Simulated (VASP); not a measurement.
# Gap, carriers and strain in K2Se, part 4 of 8

The runs below take K2Se at its given cell and follow the band edges through several levels. The start is a cell from a database of measured crystal structures.

VASP 6.6.1, plane waves and PAW; the level of theory is named at each step.

So far, least gap on mesh and path (eV): step 3 (bands on a dense mesh, LDA) 1.90; step 5 (bands with spin-orbit coupling, LDA, spin-orbit coupling) 1.81.

**7. Dielectric tensor, Born charges and zone-centre modes**

This step: LDA; plane waves and PAW (K_sv, Se) (VASP 6.6.1).

Perturbation theory gives the screening, the Born charges and the zone-centre modes; it wants a tight threshold.

Contents of INCAR:

```
SYSTEM = K2Se
PREC = Accurate
ENCUT = 400
EDIFF = 1E-08
NELM = 100
ISMEAR = 0
SIGMA = 0.02
LREAL = .FALSE.
ALGO = Normal
GGA = CA
NBANDS = 18
LORBIT = 11
LWAVE = .FALSE.
LCHARG = .FALSE.
KPAR = 4
IBRION = 8
LEPSILON = .TRUE.
```

Contents of POSCAR:

```
K2Se
1.0
    0.0000000000      3.8380000000      3.8380000000
    3.8380000000      0.0000000000      3.8380000000
    3.8380000000      3.8380000000      0.0000000000
K Se
2 1
Direct
    0.2500000000      0.2500000000      0.2500000000
    0.7500000000      0.7500000000      0.7500000000
    0.0000000000      0.0000000000      0.0000000000
```

Contents of KPOINTS:

```
Automatic mesh
0
Gamma
10 10 10
0 0 0
```

PAW data sets: K_sv and Se (LDA family, release 64).

Command:

```console
> mpirun -np 4 vasp_std
```

Output:

```text
[... set-up lines as in an earlier step ...]
 entering main loop
       N       E                     dE             d eps       ncg     rms          rms(c)
DAV:   1     0.133986631722E+03    0.13399E+03   -0.94946E+03  1700   0.936E+02
DAV:   2     0.905653276275E+00   -0.13308E+03   -0.13035E+03  1856   0.297E+02
DAV:   3    -0.106275949437E+02   -0.11533E+02   -0.11496E+02  3054   0.639E+01
DAV:   4    -0.109175445083E+02   -0.28995E+00   -0.28982E+00  2402   0.946E+00
DAV:   5    -0.109266286363E+02   -0.90841E-02   -0.90835E-02  2760   0.119E+00    0.503E+00
DAV:   6    -0.997072387786E+01    0.95590E+00   -0.24266E+00  2254   0.610E+00    0.408E+00
DAV:   7    -0.986759204334E+01    0.10313E+00   -0.85065E-01  2240   0.291E+00    0.282E+00
DAV:   8    -0.987929013883E+01   -0.11698E-01   -0.27783E-01  1858   0.215E+00    0.120E+00
DAV:   9    -0.986036492576E+01    0.18925E-01   -0.77000E-02  1920   0.886E-01    0.414E-01
DAV:  10    -0.986122224118E+01   -0.85732E-03   -0.62577E-03  2128   0.326E-01    0.100E-01
DAV:  11    -0.986121135610E+01    0.10885E-04   -0.91243E-04  2306   0.941E-02    0.111E-01
DAV:  12    -0.986123569235E+01   -0.24336E-04   -0.13195E-04  2050   0.419E-02    0.469E-02
DAV:  13    -0.986122353835E+01    0.12154E-04   -0.12188E-04  2302   0.373E-02    0.599E-03
DAV:  14    -0.986122378254E+01   -0.24420E-06   -0.43796E-06  2314   0.130E-02    0.336E-03
DAV:  15    -0.986122389057E+01   -0.10803E-06   -0.47218E-07  2654   0.267E-03    0.339E-03
DAV:  16    -0.986122379673E+01    0.93838E-07   -0.42713E-07  1576   0.163E-03    0.109E-03
DAV:  17    -0.986122379722E+01   -0.48726E-09   -0.35672E-08  1820   0.859E-04
   1 F= -.98612238E+01 E0= -.98612238E+01  d E =-.171810E-12
 Linear response reoptimize wavefunctions to high precision
DAV:   1    -0.986122379732E+01   -0.10232E-09   -0.46959E-09  1828   0.387E-04
DAV:   2    -0.986122379730E+01    0.21828E-10   -0.24974E-10  1160   0.905E-05
 Linear response G [H, r] |phi>, progress :
  Direction:   1
       N       E                     dE             d eps       ncg     rms
RMM:   1    -0.788094234936E+02   -0.78809E+02    0.67234E+02  3363   0.126E+02
RMM:   2    -0.797654812989E+02   -0.95606E+00   -0.15019E+01  3263   0.277E+01
RMM:   3    -0.805913628367E+02   -0.82588E+00   -0.49003E+00  4076   0.863E+00
RMM:   4    -0.807074544543E+02   -0.11609E+00   -0.13498E+00  4220   0.320E+00
RMM:   5    -0.807437566288E+02   -0.36302E-01   -0.39146E-01  4216   0.156E+00
RMM:   6    -0.807490646508E+02   -0.53080E-02   -0.10472E-01  4256   0.845E-01
RMM:   7    -0.807521002233E+02   -0.30356E-02   -0.29730E-02  4305   0.460E-01
RMM:   8    -0.807527553820E+02   -0.65516E-03    0.14430E-02  4298   0.254E-01
RMM:   9    -0.807529819115E+02   -0.22653E-03    0.90997E-03  4386   0.141E-01
RMM:  10    -0.807530325732E+02   -0.50662E-04    0.49852E-03  4331   0.814E-02
RMM:  11    -0.807530523999E+02   -0.19827E-04    0.33678E-03  4217   0.468E-02
RMM:  12    -0.807530612612E+02   -0.88613E-05    0.13502E-03  4082   0.289E-02
RMM:  13    -0.807530617297E+02   -0.46844E-06    0.49742E-03  4001   0.181E-02
RMM:  14    -0.807530575652E+02    0.41645E-05    0.38791E-03  3889   0.124E-02
RMM:  15    -0.807530561393E+02    0.14259E-05    0.39763E-03  3819   0.913E-03
RMM:  16    -0.807530553325E+02    0.80684E-06    0.33135E-03  3760   0.730E-03
RMM:  17    -0.807530545999E+02    0.73261E-06    0.37353E-03  3722   0.619E-03
RMM:  18    -0.807530507285E+02    0.38713E-05    0.33662E-03  3683   0.555E-03
RMM:  19    -0.807530555925E+02   -0.48639E-05    0.36916E-03  3643   0.513E-03
RMM:  20    -0.807530518981E+02    0.36944E-05    0.38101E-03  3633   0.490E-03
RMM:  21    -0.807530527984E+02   -0.90030E-06    0.39408E-03  3577   0.474E-03
RMM:  22    -0.807530491858E+02    0.36126E-05    0.40053E-03  3538   0.464E-03
RMM:  23    -0.807530497705E+02   -0.58468E-06    0.39164E-03  3495   0.458E-03
 Linear response G [H, r] |phi>, progress :
  Direction:   2
       N       E                     dE             d eps       ncg     rms
RMM:   1    -0.788739976309E+02   -0.78874E+02    0.67082E+02  3415   0.123E+02
RMM:   2    -0.796426041009E+02   -0.76861E+00   -0.14879E+01  3269   0.271E+01
RMM:   3    -0.804918876912E+02   -0.84928E+00   -0.49011E+00  4046   0.859E+00
RMM:   4    -0.806196843997E+02   -0.12780E+00   -0.14599E+00  4245   0.330E+00
RMM:   5    -0.806543652054E+02   -0.34681E-01   -0.41213E-01  4258   0.160E+00
RMM:   6    -0.806601796291E+02   -0.58144E-02   -0.12750E-01  4295   0.884E-01
RMM:   7    -0.806629831753E+02   -0.28035E-02   -0.35051E-02  4317   0.476E-01
RMM:   8    -0.806636540241E+02   -0.67085E-03    0.89133E-03  4312   0.271E-01
RMM:   9    -0.806638835952E+02   -0.22957E-03    0.72157E-03  4383   0.149E-01
RMM:  10    -0.806639756561E+02   -0.92061E-04    0.85252E-03  4318   0.877E-02
RMM:  11    -0.806639795004E+02   -0.38443E-05    0.11799E-02  4222   0.508E-02
RMM:  12    -0.806640044072E+02   -0.24907E-04    0.10584E-02  4089   0.318E-02
RMM:  13    -0.806639854328E+02    0.18974E-04    0.85576E-03  3968   0.198E-02
RMM:  14    -0.806640016208E+02   -0.16188E-04    0.87087E-03  3889   0.136E-02
RMM:  15    -0.806639995134E+02    0.21074E-05    0.78090E-03  3824   0.980E-03
RMM:  16    -0.806639979240E+02    0.15894E-05    0.74724E-03  3798   0.767E-03
RMM:  17    -0.806639970910E+02    0.83306E-06    0.67723E-03  3726   0.629E-03
RMM:  18    -0.806639950653E+02    0.20256E-05    0.70906E-03  3676   0.550E-03
RMM:  19    -0.806639967992E+02   -0.17339E-05    0.68241E-03  3643   0.500E-03
RMM:  20    -0.806639986518E+02   -0.18526E-05    0.68556E-03  3634   0.470E-03
RMM:  21    -0.806639960925E+02    0.25593E-05    0.67531E-03  3563   0.451E-03
RMM:  22    -0.806639996524E+02   -0.35598E-05    0.66171E-03  3550   0.439E-03
RMM:  23    -0.806639986785E+02    0.97383E-06    0.65752E-03  3508   0.431E-03
 Linear response G [H, r] |phi>, progress :
  Direction:   3
       N       E                     dE             d eps       ncg     rms
RMM:   1    -0.757769872731E+02   -0.75777E+02    0.69254E+02  3252   0.122E+02
RMM:   2    -0.789083285278E+02   -0.31313E+01   -0.11515E+01  3228   0.250E+01
RMM:   3    -0.795403101158E+02   -0.63198E+00   -0.34512E+00  3979   0.765E+00
RMM:   4    -0.796208164717E+02   -0.80506E-01   -0.77808E-01  4013   0.253E+00
RMM:   5    -0.796450354762E+02   -0.24219E-01   -0.24714E-01  4130   0.122E+00
RMM:   6    -0.796487511077E+02   -0.37156E-02   -0.69386E-02  4105   0.639E-01
RMM:   7    -0.796505151298E+02   -0.17640E-02   -0.10690E-02  4138   0.358E-01
RMM:   8    -0.796509714417E+02   -0.45631E-03   -0.30211E-06  4114   0.201E-01
[...]
RMM:  23    -0.846450378699E+00    0.61367E-07   -0.26533E-06  5013   0.188E-04    0.152E-05
RMM:  24    -0.846450328257E+00    0.50442E-07   -0.21868E-06  4994   0.187E-04    0.572E-06
 change of polarisation eV/A/(eV/A) component  1 :     1.511     0.133     0.043
 dielectric tensor                  component  1 :     3.418     0.213     0.070
 Linear response to external field, progress :
  Direction:   2
       N       E                     dE             d eps       ncg     rms          rms(c)
RMM:   1    -0.826153766306E+00   -0.82615E+00   -0.25075E+00  8206   0.452E+00
RMM:   2    -0.910404873406E+00   -0.84251E-01   -0.14621E-01  8145   0.132E+00    0.222E+00
RMM:   3    -0.797897800174E+00    0.11251E+00   -0.15511E-01  6631   0.184E+00    0.116E+00
RMM:   4    -0.814791525085E+00   -0.16894E-01   -0.16282E-01  7229   0.165E+00    0.289E-01
RMM:   5    -0.841405538403E+00   -0.26614E-01   -0.28262E-02  7942   0.649E-01    0.547E-02
RMM:   6    -0.844417769435E+00   -0.30122E-02   -0.94837E-03  8619   0.283E-01    0.521E-02
RMM:   7    -0.846104763722E+00   -0.16870E-02   -0.37164E-03  8336   0.131E-01    0.333E-02
RMM:   8    -0.846246958322E+00   -0.14219E-03   -0.25991E-03  9013   0.672E-02    0.127E-02
RMM:   9    -0.846507113360E+00   -0.26016E-03   -0.14719E-03  8564   0.374E-02    0.479E-03
RMM:  10    -0.846523338041E+00   -0.16225E-04   -0.70599E-04  9637   0.179E-02    0.270E-03
RMM:  11    -0.846481062217E+00    0.42276E-04   -0.37352E-04  9102   0.951E-03    0.975E-04
RMM:  12    -0.846459051260E+00    0.22011E-04   -0.20355E-04  9716   0.470E-03    0.858E-04
RMM:  13    -0.846456173609E+00    0.28777E-05   -0.12609E-04  9396   0.242E-03    0.242E-04
RMM:  14    -0.846451653407E+00    0.45202E-05   -0.51371E-05  9360   0.128E-03    0.193E-04
RMM:  15    -0.846450762972E+00    0.89044E-06   -0.33324E-05  8783   0.722E-04    0.162E-04
RMM:  16    -0.846450870829E+00   -0.10786E-06   -0.14152E-05  7380   0.444E-04    0.199E-04
RMM:  17    -0.846454753926E+00   -0.38831E-05   -0.96221E-06  7463   0.336E-04    0.362E-04
RMM:  18    -0.846454392961E+00    0.36096E-06   -0.30410E-06  6195   0.256E-04    0.341E-04
RMM:  19    -0.846454251108E+00    0.14185E-06   -0.19657E-06  5841   0.225E-04    0.340E-04
RMM:  20    -0.846454319879E+00   -0.68772E-07    0.23000E-07  5368   0.205E-04    0.345E-04
 change of polarisation eV/A/(eV/A) component  2 :     0.091     1.511    -0.039
 dielectric tensor                  component  2 :     0.145     3.418    -0.063
 Linear response to external field, progress :
  Direction:   3
       N       E                     dE             d eps       ncg     rms          rms(c)
RMM:   1    -0.826148252672E+00   -0.82615E+00   -0.25075E+00  8205   0.452E+00
RMM:   2    -0.910404788453E+00   -0.84257E-01   -0.14620E-01  8143   0.132E+00    0.222E+00
RMM:   3    -0.797905107979E+00    0.11250E+00   -0.15511E-01  6632   0.184E+00    0.116E+00
RMM:   4    -0.814810136011E+00   -0.16905E-01   -0.16297E-01  7229   0.165E+00    0.289E-01
RMM:   5    -0.841402624853E+00   -0.26592E-01   -0.28213E-02  7939   0.648E-01    0.547E-02
RMM:   6    -0.844410959935E+00   -0.30083E-02   -0.94271E-03  8613   0.283E-01    0.520E-02
RMM:   7    -0.846103949108E+00   -0.16930E-02   -0.30136E-03  8334   0.132E-01    0.333E-02
RMM:   8    -0.846245413906E+00   -0.14146E-03   -0.21002E-03  9020   0.675E-02    0.129E-02
RMM:   9    -0.846507767378E+00   -0.26235E-03   -0.99399E-04  8548   0.378E-02    0.474E-03
RMM:  10    -0.846524504925E+00   -0.16738E-04   -0.53946E-04  9640   0.181E-02    0.279E-03
RMM:  11    -0.846482121375E+00    0.42384E-04   -0.28920E-04  9102   0.970E-03    0.102E-03
RMM:  12    -0.846460474873E+00    0.21647E-04   -0.17627E-04  9703   0.482E-03    0.918E-04
RMM:  13    -0.846457513975E+00    0.29609E-05   -0.97628E-05  9413   0.250E-03    0.281E-04
RMM:  14    -0.846452232723E+00    0.52813E-05   -0.49231E-05  9326   0.133E-03    0.204E-04
RMM:  15    -0.846449556058E+00    0.26767E-05   -0.26664E-05  8915   0.772E-04    0.539E-05
RMM:  16    -0.846449747238E+00   -0.19118E-06   -0.11973E-05  7647   0.472E-04    0.572E-05
RMM:  17    -0.846449018255E+00    0.72898E-06   -0.68886E-06  7084   0.338E-04    0.272E-05
RMM:  18    -0.846449347545E+00   -0.32929E-06   -0.21067E-06  5799   0.259E-04    0.187E-05
RMM:  19    -0.846449109155E+00    0.23839E-06   -0.72792E-07  5436   0.224E-04    0.139E-05
RMM:  20    -0.846449125273E+00   -0.16119E-07    0.68511E-07  5191   0.206E-04    0.122E-05
RMM:  21    -0.846448981163E+00    0.14411E-06    0.90486E-07  5173   0.198E-04    0.537E-06
 change of polarisation eV/A/(eV/A) component  3 :    -0.002     0.046     1.511
 dielectric tensor                  component  3 :    -0.003     0.074     3.418
 Linear response DOF=           2
 Linear response progress:
  Degree of freedom:   1/  2
       N       E                     dE             d eps       ncg     rms          rms(c)
RMM:   1    -0.317095913920E+00   -0.31710E+00    0.23570E-01  8987   0.434E+00
RMM:   2    -0.311772468190E+00    0.53234E-02   -0.41137E-02 11592   0.117E+00    0.673E-02
RMM:   3    -0.313574795376E+00   -0.18023E-02   -0.47006E-03 13220   0.328E-01    0.432E-02
RMM:   4    -0.313668457005E+00   -0.93662E-04   -0.25486E-04 14835   0.686E-02    0.262E-02
RMM:   5    -0.313704716573E+00   -0.36260E-04   -0.31153E-05 14611   0.261E-02    0.209E-03
RMM:   6    -0.313701994012E+00    0.27226E-05   -0.76994E-06 15996   0.111E-02    0.213E-03
RMM:   7    -0.313699879296E+00    0.21147E-05   -0.16296E-06 15602   0.429E-03    0.123E-03
RMM:   8    -0.313692555418E+00    0.73239E-05    0.20042E-07 14904   0.225E-03    0.501E-04
RMM:   9    -0.313694546338E+00   -0.19909E-05    0.99095E-07 15838   0.127E-03    0.103E-04
RMM:  10    -0.313694055611E+00    0.49073E-06   -0.65909E-07 16467   0.708E-04    0.609E-05
RMM:  11    -0.313694134682E+00   -0.79071E-07    0.44675E-07 15867   0.433E-04    0.261E-05
RMM:  12    -0.313694229846E+00   -0.95164E-07   -0.26286E-07 16242   0.302E-04    0.137E-05
RMM:  13    -0.313694202037E+00    0.27810E-07    0.32688E-08 16276   0.224E-04    0.130E-05
RMM:  14    -0.313694195290E+00    0.67465E-08   -0.70758E-08 15881   0.181E-04    0.125E-05
 first order change of Fermi-energy  -0.13037E+00
 force on displaced ion       1 direction 1 :  -1.380   0.000   0.000
 Born effective charge ion    1 direction 1 :   0.955   0.000   0.000
 Linear response progress:
  Degree of freedom:   2/  2
       N       E                     dE             d eps       ncg     rms          rms(c)
RMM:   1    -0.912933228187E-01   -0.91293E-01    0.69634E-02  7833   0.967E-01
RMM:   2    -0.901052526786E-01    0.11881E-02   -0.30956E-03  6774   0.227E-01    0.961E-02
RMM:   3    -0.903382221789E-01   -0.23297E-03   -0.44902E-04  7185   0.804E-02    0.579E-02
RMM:   4    -0.907331559798E-01   -0.39493E-03   -0.22694E-04  6738   0.571E-02    0.121E-02
RMM:   5    -0.906829589082E-01    0.50197E-04   -0.39576E-05  7586   0.211E-02    0.603E-03
RMM:   6    -0.906935197057E-01   -0.10561E-04   -0.70442E-06  7985   0.795E-03    0.195E-03
RMM:   7    -0.906975545413E-01   -0.40348E-05   -0.10947E-06  8392   0.318E-03    0.105E-03
RMM:   8    -0.906959059467E-01    0.16486E-05   -0.42858E-07  8433   0.148E-03    0.263E-04
RMM:   9    -0.906957408818E-01    0.16506E-06    0.12061E-05  8848   0.724E-04    0.119E-04
RMM:  10    -0.906957017940E-01    0.39088E-07   -0.13173E-06  9470   0.358E-04    0.401E-05
RMM:  11    -0.906957507684E-01   -0.48974E-07    0.33435E-06  9285   0.162E-04    0.455E-05
RMM:  12    -0.906956682168E-01    0.82552E-07   -0.25564E-08  9021   0.100E-04    0.166E-05
RMM:  13    -0.906956584224E-01    0.97945E-08    0.58071E-07  9638   0.643E-05    0.691E-06
RMM:  14    -0.906956754107E-01   -0.16988E-07    0.93356E-08  9310   0.507E-05    0.446E-06
RMM:  15    -0.906956737315E-01    0.16792E-08    0.96385E-08  8403   0.457E-05    0.254E-06
 first order change of Fermi-energy   0.19465E-02
 force on displaced ion       3 direction 1 :  -1.819   0.000   0.000
 Born effective charge ion    3 direction 1 :  -1.909   0.000   0.000
 Born effective charges drift removed
 Linear response finished
```

Elapsed: 14 min, on 4 MPI ranks of AMD EPYC 7R43, shared host; peak memory 2.5 GiB.

(Part 4 of 8 ends here.)

[Lines on the potential files, build, host, timing and source positions are cut from VASP's logs without a mark.]

[Logs are printed without paths, hosts, clocks, repeated set-up lines and the standing remarks that a program may print on its own settings, such as how far it seeks lower states.]

[Hosts, paths, dates, database ids (printed as entryN), source tags and the programs' standing remarks are cut or masked in the printed files.]

[In band tables of VASP the shares of atoms and orbitals are scaled to a sum of 1 inside the atoms' spheres.]
